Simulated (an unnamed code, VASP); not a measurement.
# Cross-check of ZnI2O6 between VASP and the unnamed code, part 3 of 3

Wanted: the spread between two codes on one cell, functional and k mesh. The cell is taken from a series of runs on this material, whose earlier steps may have relaxed, scaled, displaced or heated it; both programs get it as it stands.

VASP 6.6.1 and the unnamed code.

So far: Set-up; VASP: zone-centre phonons, PBEsol with D3(BJ).

**3. The unnamed code: zone-centre phonons, PBEsol with D3(BJ)**

Level of this step: the unnamed code beside VASP: Kohn-Sham DFT, plane waves, PBEsol with D3(BJ) (unnamed code).

The unnamed code runs on its default PAW (the set named soft_2) files.

The same cell, functional and mesh now go to the unnamed code, which takes its cutoff from its data sets.

Contents of input.yaml:

```yaml
crystal:
  lattice:
    - [5.4461536586, 0.0, -0.0024910691]
    - [0.0, 4.8110809053, 0.0]
    - [-0.0807219756, 0.0, 9.3582991659]
  atoms:
    - { symbol: Zn, position: [0.7672501843, 0.0740763487, 0.2547447294] }
    - { symbol: Zn, position: [0.2327498157, 0.5740763487, 0.7452552706] }
    - { symbol: I, position: [0.7382018689, 0.5245744289, 0.9300064206] }
    - { symbol: I, position: [0.2617981311, 0.0245744289, 0.0699935794] }
    - { symbol: I, position: [0.7344027911, 1.0162030329, 0.597665466] }
    - { symbol: I, position: [0.2655972089, 0.5162030329, 0.402334534] }
    - { symbol: O, position: [0.5562169616, 0.3187052677, 0.3998025081] }
    - { symbol: O, position: [0.4437830384, 0.8187052677, 0.6001974919] }
    - { symbol: O, position: [0.1418743698, 0.3580564276, 0.5659956688] }
    - { symbol: O, position: [0.8581256302, 0.8580564276, 0.4340043312] }
    - { symbol: O, position: [0.0954922451, 0.2978761485, 0.2725577235] }
    - { symbol: O, position: [0.9045077549, 0.7978761485, 0.7274422765] }
    - { symbol: O, position: [0.3499924446, 0.7976465748, 0.9197307203] }
    - { symbol: O, position: [0.6500075554, 0.2976465748, 0.0802692797] }
    - { symbol: O, position: [0.462528562, 0.8443397749, 0.2011935016] }
    - { symbol: O, position: [0.537471438, 0.3443397749, 0.7988064984] }
    - { symbol: O, position: [0.9818063292, 0.8315220059, 0.1196553998] }
    - { symbol: O, position: [0.0181936708, 0.3315220059, 0.8803446002] }
kpoints:
  mp_grid: { grid: [4, 4, 4] }
hamiltonian:
  xc: pbesol
  dispersion: d3bj
scf:
  occupations: { method: fixed }
output:
  eigenvalues: true
phonons:
  method: dfpt
```

Started as:

```bash
dft run input.yaml --threads 16 --pin off --max-ram 61440MiB --backend cuda --events-out ev --progress --plain --runs-dir out --max-vram 78GiB
```

What it wrote:

```text
Engine: dft, aarch64-unknown-linux-gnu
Pseudopotentials: kind: paw
Pseudopotential: Zn, paw, valence charge 12, recommended cutoff 420 eV (normal), Zn.paw
Pseudopotential: I, paw, valence charge 17, recommended cutoff 420 eV (normal), I.paw
Pseudopotential: O, paw, valence charge 6, recommended cutoff 420 eV (normal), O.paw
Functional definition: PBEsol
  exchange = pbesol_x
  correlation = pbesol_c
concurrent solve slots: 12 of 16 are kept, ahead of what memory takes: no pass of the eigensolver takes more rounds on 12
device memory: the entry about to start is reckoned to put 14.1 GiB on a device that reports 122.7 GiB free (of which the cap on the GPU budget leaves the run 78.0 GiB)
GPU FFT provider: cuFFT
GPU libraries: cuBLAS 13.8.1, cuFFT 12.4.0, cuSOLVER 12.3.2
[...]
Basis set: ecut = 420 eV, 4779 PW (Γ), exchange–correlation on 80×72×128 points (8 copies of the dense FFT grid, shifted against one another)
[...]
k-points: 36 of 64 (irreducible under 1 space group operation, time reversal used)
[...]
SCF 1 converged in 14 iterations: F = -43004.686010 eV  dr2 = 3.61e-11
[...]
SCF converged after 14 iterations
[...]
k-point 35: bands = ["-39.8369", "-39.8369", "-39.8314", "-39.8314", "-39.7223", "-39.7223", "-39.7208", "-39.7208", "-39.6905", "-39.6905", "-39.6820", "-39.6820", "-39.6628", "-39.6628", "-39.5785", "-39.5785", "-39.5729", "-39.5729", "-39.5172", "-39.5172", "-12.7460", "-12.7460", "-12.6295", "-12.6295", "-10.5201", "-10.5201", "-10.2151", "-10.2151", "-10.1138", "-10.1138", "-10.0347", "-10.0347", "-4.0582", "-4.0582", "-3.8881", "-3.8881", "0.5419", "0.5419", "1.1186", "1.1186", "1.4753", "1.4753", "1.5408", "1.5408", "1.9186", "1.9186", "2.2430", "2.2430", "2.8827", "2.8827", "2.9840",
--- Phonons (Γ-DFPT): 27 representative perturbations + reference (Σ response iterations 153) ---
  ASR residual: 1.407e-4 → 0.000e0 eV/Å²; symmetrization residual: 5.316e-8 eV/Å²
  pairwise dispersion correction: d3bj (s6 = 1.0, s8 = 2.9491, a1 = 0.4466, a2_bohr = 6.1742), with the weights of each atom's references fixed at the reference crystal's, and the forces and stress that the weights' published response gives there kept as a pressure on the atom's counted neighbours (hamiltonian.dispersion)
  ASR residual per site (eV/Å²): 2.65e-5 2.65e-5 1.81e-5 1.81e-5 3.35e-5 3.35e-5 3.62e-5 3.62e-5 1.23e-4 1.23e-4 1.41e-4 1.41e-4 1.09e-4 1.09e-4 1.21e-4 1.21e-4 3.40e-5 3.40e-5
  Γ frequencies (cm⁻¹): 0.00 0.00 0.00 69.11 74.22 84.88 85.15 104.28 113.91 130.36 139.83 142.91 150.31 153.19 165.60 177.02 180.61 181.51 186.63 189.37 193.02 201.23 210.61 217.00 218.00 237.98 251.98 252.06 257.14 270.71 314.43 315.76 328.22 342.23 346.44 354.59 379.22 381.07 401.62 415.83 418.59 436.33 617.43 649.26 650.84 660.17 664.45 674.11 685.63 704.73 723.97 738.44 752.84 769.44
  non-analytic LO–TO correction: not included (Born effective charges unavailable; polar crystals: no LO–TO splitting at Γ)
```

It took 20 s on 1 × NVIDIA GB200 (shared by up to 2 runs) with 16 threads of Arm Neoverse V2, shared host; peak memory 3.3 GiB.

**4. Comparison**

Known differences besides the potentials themselves: fixed occupations in the unnamed code, narrow Gaussian smearing in VASP; the data sets hold 164 valence electrons in the unnamed code (on its default PAW (the set named soft_2) files) and 124 in VASP; the cutoff is 420 eV in the unnamed code and 600 eV in VASP; the unnamed code makes its cores anew for this functional, VASP keeps those of its PBE data sets; the unnamed code takes the dispersion share of the force constants at frozen C6 weights, VASP differentiates the full forces; VASP uses finite displacements, the unnamed code perturbation theory. Total energies have different zeros and are not compared.

Compared:

| quantity | unnamed code | VASP | difference |
| --- | --- | --- | --- |
| optical mode 1 (cm⁻¹) | 69.1 | 69.4 | -0.36 % |
| optical mode 2 (cm⁻¹) | 74.2 | 74.0 | +0.34 % |
| optical mode 3 (cm⁻¹) | 84.9 | 85.1 | -0.28 % |
| optical mode 4 (cm⁻¹) | 85.2 | 85.9 | -0.82 % |
| optical mode 5 (cm⁻¹) | 104.3 | 104.2 | +0.11 % |
| optical mode 6 (cm⁻¹) | 113.9 | 114.0 | -0.09 % |
| optical mode 7 (cm⁻¹) | 130.4 | 131.3 | -0.72 % |
| optical mode 8 (cm⁻¹) | 139.8 | 139.9 | -0.02 % |
| optical mode 9 (cm⁻¹) | 142.9 | 144.6 | -1.19 % |
| optical mode 10 (cm⁻¹) | 150.3 | 151.4 | -0.72 % |
| optical mode 11 (cm⁻¹) | 153.2 | 153.4 | -0.12 % |
| optical mode 12 (cm⁻¹) | 165.6 | 166.4 | -0.46 % |
| optical mode 13 (cm⁻¹) | 177.0 | 177.7 | -0.37 % |
| optical mode 14 (cm⁻¹) | 180.6 | 181.2 | -0.32 % |
| optical mode 15 (cm⁻¹) | 181.5 | 182.8 | -0.69 % |
| optical mode 16 (cm⁻¹) | 186.6 | 187.7 | -0.55 % |
| optical mode 17 (cm⁻¹) | 189.4 | 189.5 | -0.06 % |
| optical mode 18 (cm⁻¹) | 193.0 | 193.9 | -0.48 % |
| optical mode 19 (cm⁻¹) | 201.2 | 203.5 | -1.12 % |
| optical mode 20 (cm⁻¹) | 210.6 | 210.7 | -0.06 % |
| optical mode 21 (cm⁻¹) | 217.0 | 218.2 | -0.55 % |
| optical mode 22 (cm⁻¹) | 218.0 | 218.8 | -0.37 % |
| optical mode 23 (cm⁻¹) | 238.0 | 239.9 | -0.81 % |
| optical mode 24 (cm⁻¹) | 252.0 | 253.2 | -0.48 % |
| optical mode 25 (cm⁻¹) | 252.1 | 253.7 | -0.64 % |
| optical mode 26 (cm⁻¹) | 257.1 | 258.6 | -0.57 % |

Modes are paired by rising frequency, not by their patterns, so a pair may set unlike modes beside each other; they are those without the splitting of longitudinal modes.

**5. What came out**

```yaml
r_m_s_difference_of_the_optical_zone_centre_modes_each_program_s_sorted_by_frequency_zone_centre_phonons_pbesol_with_d3_bj: 1.3 cm⁻¹
difference_in_optical_mode_9_zone_centre_phonons_pbesol_with_d3_bj: -1.2 %
```

The r.m.s. difference of the optical zone-centre modes, each program's sorted by frequency is 1.3 cm⁻¹ (zone-centre phonons, PBEsol with D3(BJ)). The data sets hold unlike numbers of valence electrons (164 in the unnamed code and 124 in VASP), so part of the differences may come from the potentials. Among the rows given in per cent, the largest difference of the zone-centre phonons, PBEsol with D3(BJ) pair is in optical mode 9, -1.2 %. Such differences can come from data sets, numerical settings and the points named under the comparisons, not from the functional's error against experiment.

[Lines on the potential files, build, host, timing and source positions are cut from VASP's logs without a mark.]

[Logs are printed without paths, hosts, clocks, repeated set-up lines and the standing remarks that a program may print on its own settings, such as how far it seeks lower states.]

[Hosts, paths, dates, database ids (printed as entryN), source tags and the programs' standing remarks are cut or masked in the printed files.]

[VASP runs that did not converge can be left out without a line of their own.]
